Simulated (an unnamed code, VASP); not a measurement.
# HfS2: VASP beside the unnamed code, part 2 of 2

Wanted: the spread between two codes on one cell, functional and k mesh. The cell is taken from a series of runs on this material, whose earlier steps may have relaxed, scaled, displaced or heated it; both programs get it as it stands.

VASP 6.6.1 and the unnamed code.

So far: Starting point; VASP: zone-centre phonons, PBEsol with D3(BJ).

## Step 3: unnamed code: zone-centre phonons, PBEsol with D3(BJ)

Level of this step: the unnamed code beside VASP: Kohn-Sham DFT, plane waves, PBEsol with D3(BJ) (unnamed code).

The unnamed code runs on its PAW soft_1 files.

The same cell, functional and mesh now go to the unnamed code, which takes its cutoff from its data sets.

The input, input.yaml:

```yaml
crystal:
  lattice:
    - [3.531958162, 0.0, 0.0]
    - [-1.765979081, 3.0587654934, 0.0]
    - [0.0, 0.0, 5.5135825166]
  atoms:
    - { symbol: S, position: [0.6666666667, 0.3333333333, 0.7344574435] }
    - { symbol: S, position: [0.3333333333, 0.6666666667, 0.2655425565] }
    - { symbol: Hf, position: [0.0, 0.0, 0.0] }
kpoints:
  mp_grid: { grid: [15, 15, 8] }
hamiltonian:
  xc: pbesol
  dispersion: d3bj
  pseudopotentials: { kind: paw, paw: { folder: soft_1 }, xc_functional: pbe }
scf:
  occupations: { method: fixed }
output:
  eigenvalues: true
phonons:
  method: dfpt
  dielectric: true
  rigid_motions: translations
```

The run is started by

```sh
dft run input.yaml --threads 4 --pin off --max-ram 10240MiB --backend cpu --events-out ev --progress --plain --runs-dir out
```

Numbers of over 12 decimals in the logs are rounded to 6 here.

The program printed:

```text
Engine: dft, x86_64-unknown-linux-gnu
Pseudopotentials: kind: paw
Pseudopotential: S, paw, valence charge 6, recommended cutoff 420 eV (normal), soft_1/S.paw
Pseudopotential: Hf, paw, valence charge 26, recommended cutoff 420 eV (normal), soft_1/Hf.paw
Functional definition: PBEsol
  exchange = pbesol_x
  correlation = pbesol_c
Crystal: 3 atoms, lattice volume = 59.566 Å³
Basis set: ecut = 420 eV, 1141 PW (Γ), exchange–correlation on 48×48×80 points (8 copies of the dense FFT grid, shifted against one another)
Bands: 23, of which v1, the nominal top of the filled ones, is band 19 counted from 1 (18 counted from 0)
Symmetry: 12 space group operations
k-points: 488 of 1800 (irreducible under 2 space group operations, time reversal used)
Non-local potential: S, projectors of the file, l = 0: 2, l = 1: 2, l = 2: 1
Non-local potential: Hf, projectors of the file, l = 0: 3, l = 1: 2, l = 2: 2, l = 3: 3
PAW form: soft (Blöchl's): semilocal exchange-correlation on the pseudo side does not see the compensation charge
PAW frozen core: S, regenerated for the run's functional, and the local potential with it (the file was generated under x = pbe(κ = 0.804, μ = 0.219515), c = pbe(β = 0.066725))
PAW frozen core: Hf, regenerated for the run's functional, and the local potential with it (the file was generated under x = pbe(κ = 0.804, μ = 0.219515), c = pbe(β = 0.066725))
PAW one-centre angular grid: S, 110 points (default); XC on 64 Gauss nodes
PAW one-centre angular grid: Hf, 590 points (default); XC on 64 Gauss nodes
Initial density: superposition of atomic densities (chi_scale 0.1, normalization cell, long waves kept (reshape's long-wave potential 0.05 eV rms))
Initial wavefunctions: pseudopotential atomic-orbital guess
Functional: x = pbesol(κ = 0.804, μ = 0.123457), c = pbesol(β = 0.046)
SCF iter   1: F=—  HF=-17376.369292 eV  |F-HF|=—  |Δ(HF+E_count)|=         —  Δρ=7.13e-2  dr2=9.77e0  ethr=3.10e-3  ⟨swp⟩=4.6  Hψ=44377  notcnv=0  defer=926
preconditioner: auto → Resta (q_TF=auto, 2.531 Å⁻¹)  ε∞=5.5  [insulator: Δε(μ)=0.008 eV  Ē_g=12.456 eV  n_scr=22 (ndim 8)  ℏωp=26.4 eV  f_vac=0.002  ε∞_Penn≈5.5]
SCF iter   2: F=—  HF=-17374.560003 eV  |F-HF|=—  |Δ(HF+E_count)|=    1.81e0  Δρ=2.53e-2  dr2=6.69e-1  ethr=3.10e-3  ⟨swp⟩=3.1  Hψ=25808  notcnv=0  defer=847
SCF iter   3: F=—  HF=-17374.356080 eV  |F-HF|=—  |Δ(HF+E_count)|=   2.04e-1  Δρ=1.31e-2  dr2=1.50e-1  ethr=1.76e-3  ⟨swp⟩=2.0  Hψ=19455  notcnv=0  defer=942
SCF iter   4: F=—  HF=-17374.318406 eV  |F-HF|=—  |Δ(HF+E_count)|=   3.77e-2  Δρ=6.27e-3  dr2=2.45e-2  ethr=3.95e-4  ⟨swp⟩=2.0  Hψ=21521  notcnv=0  defer=939
SCF iter   5: F=—  HF=-17374.316384 eV  |F-HF|=—  |Δ(HF+E_count)|=   2.02e-3  Δρ=2.07e-3  dr2=2.29e-3  ethr=6.45e-5  ⟨swp⟩=2.0  Hψ=19296  notcnv=0  defer=971
SCF iter   6: F=—  HF=-17374.316806 eV  |F-HF|=—  |Δ(HF+E_count)|=   4.21e-4  Δρ=4.06e-4  dr2=1.15e-4  ethr=6.02e-6  ⟨swp⟩=2.4  Hψ=19148  notcnv=0  defer=971
SCF iter   7: F=—  HF=-17374.316931 eV  |F-HF|=—  |Δ(HF+E_count)|=   1.25e-4  Δρ=1.09e-4  dr2=1.30e-5  ethr=3.03e-7  ⟨swp⟩=2.0  Hψ=20444  notcnv=0  defer=624
SCF iter   8: F=—  HF=-17374.316939 eV  |F-HF|=—  |Δ(HF+E_count)|=   7.87e-6  Δρ=2.75e-5  dr2=4.67e-7  ethr=3.41e-8  ⟨swp⟩=2.0  Hψ=18510  notcnv=0  defer=226
SCF iter   9: F=—  HF=-17374.316939 eV  |F-HF|=—  |Δ(HF+E_count)|=   6.29e-8  Δρ=7.86e-6  dr2=4.69e-8  ethr=1.23e-9  ⟨swp⟩=2.0  Hψ=19013  notcnv=0  defer=54
SCF iter  10: F=—  HF=-17374.316939 eV  |F-HF|=—  |Δ(HF+E_count)|=   4.19e-8  Δρ=1.77e-6  dr2=2.50e-9  ethr=1.23e-10  ⟨swp⟩=2.0  Hψ=19204  notcnv=0  defer=54
SCF iter  11: F=—  HF=-17374.316939 eV  |F-HF|=—  |Δ(HF+E_count)|=   1.98e-9  Δρ=4.66e-7  dr2=2.34e-10  ethr=6.57e-12  ⟨swp⟩=2.0  Hψ=18604  notcnv=0  defer=54
SCF iter  12: F=-17374.316939 eV  HF=-17374.316939 eV  |F-HF|=7.28e-12  |Δ(HF+E_count)|=  1.46e-11  Δρ=9.47e-8  dr2=1.03e-11  ethr=1.00e-12  ⟨swp⟩=11.0  Hψ=77632  notcnv=0
SCF 1 converged in 12 iterations: F = -17374.316939 eV  dr2 = 1.03e-11
  greatest PAW one-centre occupation: 0.998 electrons in one spin orbital (limit 2), on the Hf atom at site 2 (counted from 0), in its partial waves of l = 0
NSCF: frozen V_eff on 29 k-points
DFPT response loops at Γ: preconditioner auto → Resta (q_TF=auto, 2.531 Å⁻¹)  ε∞=13.2 (no band partly filled); β = 1.00, the filter's whole step (`scf.mixing.beta` (0.50) is not read by the response loops at its default; to damp them type it under 1.00, their step now; it binds the ground state too); Broyden in place of MSR1
── the response to a field inside a basis, on 16×16×8 k-points: an SCF that follows is theirs, and a resumed run solves both again ──
Bands: 20, of which v1, the nominal top of the filled ones, is band 19 counted from 1 (18 counted from 0)
k-points: 544 of 2048 (irreducible under 4 space group operations)
Initial density: handed on by an earlier stage of this run
Initial wavefunctions: pseudopotential atomic-orbital guess (no wavefunctions were taken with the density)
Eigensolver: Dense (544 Hₖ)
SCF iter   1: F=—  HF=-17374.312902 eV  |F-HF|=—  |Δ(HF+E_count)|=         —  Δρ=1.11e-4  dr2=9.84e-7  ethr=1.00e-1
preconditioner: auto → Resta (q_TF=auto, 2.531 Å⁻¹)  ε∞=8.1  [insulator: Δε(μ)=0.454 eV  Ē_g=9.902 eV  n_scr=22 (ndim 8)  ℏωp=26.4 eV  f_vac=0.016  ε∞_Penn≈8.1]
SCF iter   2: F=—  HF=-17374.312901 eV  |F-HF|=—  |Δ(HF+E_count)|=   1.01e-6  Δρ=7.51e-5  dr2=1.47e-6  ethr=2.59e-9
SCF iter   3: F=—  HF=-17374.312901 eV  |F-HF|=—  |Δ(HF+E_count)|=   4.60e-8  Δρ=3.82e-5  dr2=2.13e-7  ethr=2.59e-9
SCF iter   4: F=-17374.312901 eV  HF=-17374.312901 eV  |F-HF|=1.46e-8  |Δ(HF+E_count)|=   1.02e-7  Δρ=1.57e-5  dr2=4.17e-8  ethr=5.59e-10
SCF 1 converged in 4 iterations: F = -17374.312901 eV  dr2 = 4.17e-8
DFPT response loops at Γ: preconditioner auto → Resta (q_TF=auto, 2.531 Å⁻¹)  ε∞=11.5 (no band partly filled); β = 1.00, the filter's whole step (`scf.mixing.beta` (0.50) is not read by the response loops at its default; to damp them type it under 1.00, their step now; it binds the ground state too); Broyden in place of MSR1
SCF converged after 12 iterations
Free energy (F): -17374.316939 eV
Harris-Foulkes:  -17374.316939 eV  (|F-HF|=7.28e-12)
Internal energy: -17374.316939 eV  (E = F + TS)
E sigma→0 (E₀):  -17374.316939 eV
Fermi energy:    10.597742 eV
--- Per-component energies (eV) ---
  E_band       = -164.059616
  E_kinetic    = 619.935405
  E_local      = -8908.763297  (includes V_loc(G=0)·N_el)
  E_nonlocal   = 137.497477
  E_hartree    = 4245.566450
  E_xc         = -441.383434
  E_vxc        = -420.805885  (∫ρ·V_xc dr)
  E_paw        = -8761.920125  (= ΣΔE_a)
  E_vpaw       = -83.056120  (= ΣTr[D̂ρ^β])
  E_aug_tail   = 0.000081  (compensation charges beyond the density's cutoff)
  E_ewald      = -4265.592008
  E_disp       = -1.032444  (pairwise vdW)
  E_core_change = 1.374955  (= ΣΔE_core)
  E_smearing   = -0.000000  (= −TS)
  E_closure    = -0.000000  (closes the sum)
  Σ components = -17374.316939   (vs F -17374.316939, Δ=0.00e0)
--- Band table (eV; the first three rows and the last of 488) ---
  k-point 0: bands = [... 15 lower, 7.3419, 10.2544, 10.2544, 10.5977, 12.1498, 12.1498, 12.5827, 15.3406]
  k-point 1: bands = [... 15 lower, 7.3553, 10.1944, 10.2060, 10.2060, 12.1356, 12.1356, 12.7249, 15.4550]
  k-point 2: bands = [... 15 lower, 7.3888, 9.3350, 10.0922, 10.0922, 12.1006, 12.1006, 12.8991, 15.7489]
  k-point 487: bands = [... 15 lower, 6.9282, 7.5125, 7.8756, 8.7517, 12.5253, 13.2553, 14.6223, 15.6048]
--- Phonons (Γ-DFPT): 4 representative perturbations + reference, on 488 of 1800 k-points (Σ response iterations 15) ---
  k mesh reduced under 2 symmetry operations, with k and −k counted as one. Each operation leaves every solved perturbation unchanged. A smaller set is not considered because the run solves the response to a homogeneous field
  ASR residual: 7.714e-5 → 0.000e0 eV/Å²; symmetrization residual: 1.014e-4 eV/Å²
  pairwise dispersion correction: d3bj (s6 = 1.0, s8 = 2.9491, a1 = 0.4466, a2_bohr = 6.1742), with the weights of each atom's references fixed at the reference crystal's, and the forces and stress that the weights' published response gives there kept as a pressure on the atom's counted neighbours (hamiltonian.dispersion)
  ASR residual per site (eV/Å²): 7.71e-5 7.71e-5 3.90e-5
  Γ frequencies (cm⁻¹): 0.00 0.00 0.00 162.47 162.47 265.49 265.49 315.27 346.13
  ε∞ (high-frequency dielectric tensor):
       12.692373    -0.000000     0.000000
       -0.000000    12.692373    -0.000000
        0.000000     0.000000     7.996287
  ε⁰ (static dielectric tensor: ions relaxed, cell fixed):
       43.378183    -0.000000     0.000000
       -0.000000    43.378183    -0.000000
        0.000000    -0.000000     8.947146
  ε⁰ − ε∞ (ionic part):
       30.685810    -0.000000     0.000000
       -0.000000    30.685810    -0.000000
        0.000000    -0.000000     0.950860
  softest optical mode at Γ: 162.47 cm⁻¹; the repairs (sum rule, projections) moved no ω² at Γ by more than (2.90 cm⁻¹)²
  Born effective charges Z* (e; rows j = field, columns β = displacement):
    site 0:
        -3.40045    0.00000   -0.00000
         0.00000   -3.40045    0.00000
        -0.00000   -0.00000   -1.16158
    site 1:
        -3.40045    0.00000   -0.00000
         0.00000   -3.40045    0.00000
        -0.00000   -0.00000   -1.16158
    site 2:
         6.80089   -0.00000    0.00000
        -0.00000    6.80089   -0.00000
         0.00000    0.00000    2.32316
  Z* charge neutrality: 1.166e-3 e pre-enforcement
  solved inside a basis spanned on kpoints, on 16×16×8 k-points, its susceptibility summed on 20×20×12: ε∞ is read to err by 3.7e-2, Z* by 2.8e-2 e (field_mesh: kpoints solves on kpoints); Z* is corrected for what the basis lacks
  optical modes at Γ without the LO–TO term, one row a degenerate level:
      ω (cm⁻¹)  modes    IR ((D/Å)²/amu)
        162.47      2            45.2405
        265.49      2             0.0000
        315.27      1             2.6395
        346.13      1             0.0000
  optical modes at Γ + LO–TO along q̂ = [1.0000, 0.0000, 0.0000]:
      ω (cm⁻¹)  modes    IR ((D/Å)²/amu)
        162.47      1            22.6203
        265.49      2             0.0000
[...]
optical modes at Γ + LO–TO along q̂ = [0.0000, 1.0000, 0.0000]:
      ω (cm⁻¹)  modes    IR ((D/Å)²/amu)
[...]
265.49      2             0.0000
        300.35      1            22.6203
        315.27      1             2.6395
        346.13      1             0.0000
  optical modes at Γ + LO–TO along q̂ = [0.0000, 0.0000, 1.0000]:
      ω (cm⁻¹)  modes    IR ((D/Å)²/amu)
        162.47      2            45.2405
        265.49      2             0.0000
        333.49      1             2.6395
        346.13      1             0.0000
```

Wall time 2.6 min (4 threads of Intel Xeon Platinum 8375C at 2.90GHz (Ice Lake), shared host); peak memory 2.8 GiB.

## Step 4: Side by side

Known differences besides the potentials themselves: fixed occupations in the unnamed code, narrow Gaussian smearing in VASP; the data sets hold 38 valence electrons in the unnamed code (on its PAW soft_1 files) and 22 in VASP; the cutoff is 420 eV in the unnamed code and 500 eV in VASP; the unnamed code makes its cores anew for this functional, VASP keeps those of its PBE data sets; the unnamed code takes the dispersion share of the force constants at frozen C6 weights, VASP differentiates the full forces; VASP uses finite displacements, the unnamed code perturbation theory. Total energies have different zeros and are not compared.

The two programs side by side:

```csv
quantity,unnamed code,VASP,difference
optical mode 1 to 2 (cm⁻¹),162.5,162.0,+0.27 %
optical mode 3 to 4 (cm⁻¹),265.5,265.2,+0.09 %
optical mode 5 (cm⁻¹),315.3,316.4,-0.35 %
optical mode 6 (cm⁻¹),346.1,346.9,-0.23 %
```

Modes are paired by rising frequency, not by their patterns, so a pair may set unlike modes beside each other; they are those without the splitting of longitudinal modes.

## Step 5: Summary of results

```json
{
 "r.m.s. difference of the optical zone-centre modes, each program's sorted by frequency (zone-centre phonons, PBEsol with D3(BJ))": "0.63 cm⁻¹"
}
```

What this shows: The r.m.s. difference of the optical zone-centre modes, each program's sorted by frequency is 0.63 cm⁻¹ (zone-centre phonons, PBEsol with D3(BJ)). The data sets hold unlike numbers of valence electrons (38 in the unnamed code and 22 in VASP), so part of the differences may come from the potentials. How closely two codes agree says nothing of how well the functional describes the real material.

[Lines on the potential files, build, host, timing and source positions are cut from VASP's logs without a mark.]

[Logs are printed without paths, hosts, clocks, repeated set-up lines and the standing remarks that a program may print on its own settings, such as how far it seeks lower states.]

[Hosts, paths, dates, database ids (printed as entryN), source tags and the programs' standing remarks are cut or masked in the printed files.]

[VASP runs that did not converge can be left out without a line of their own.]
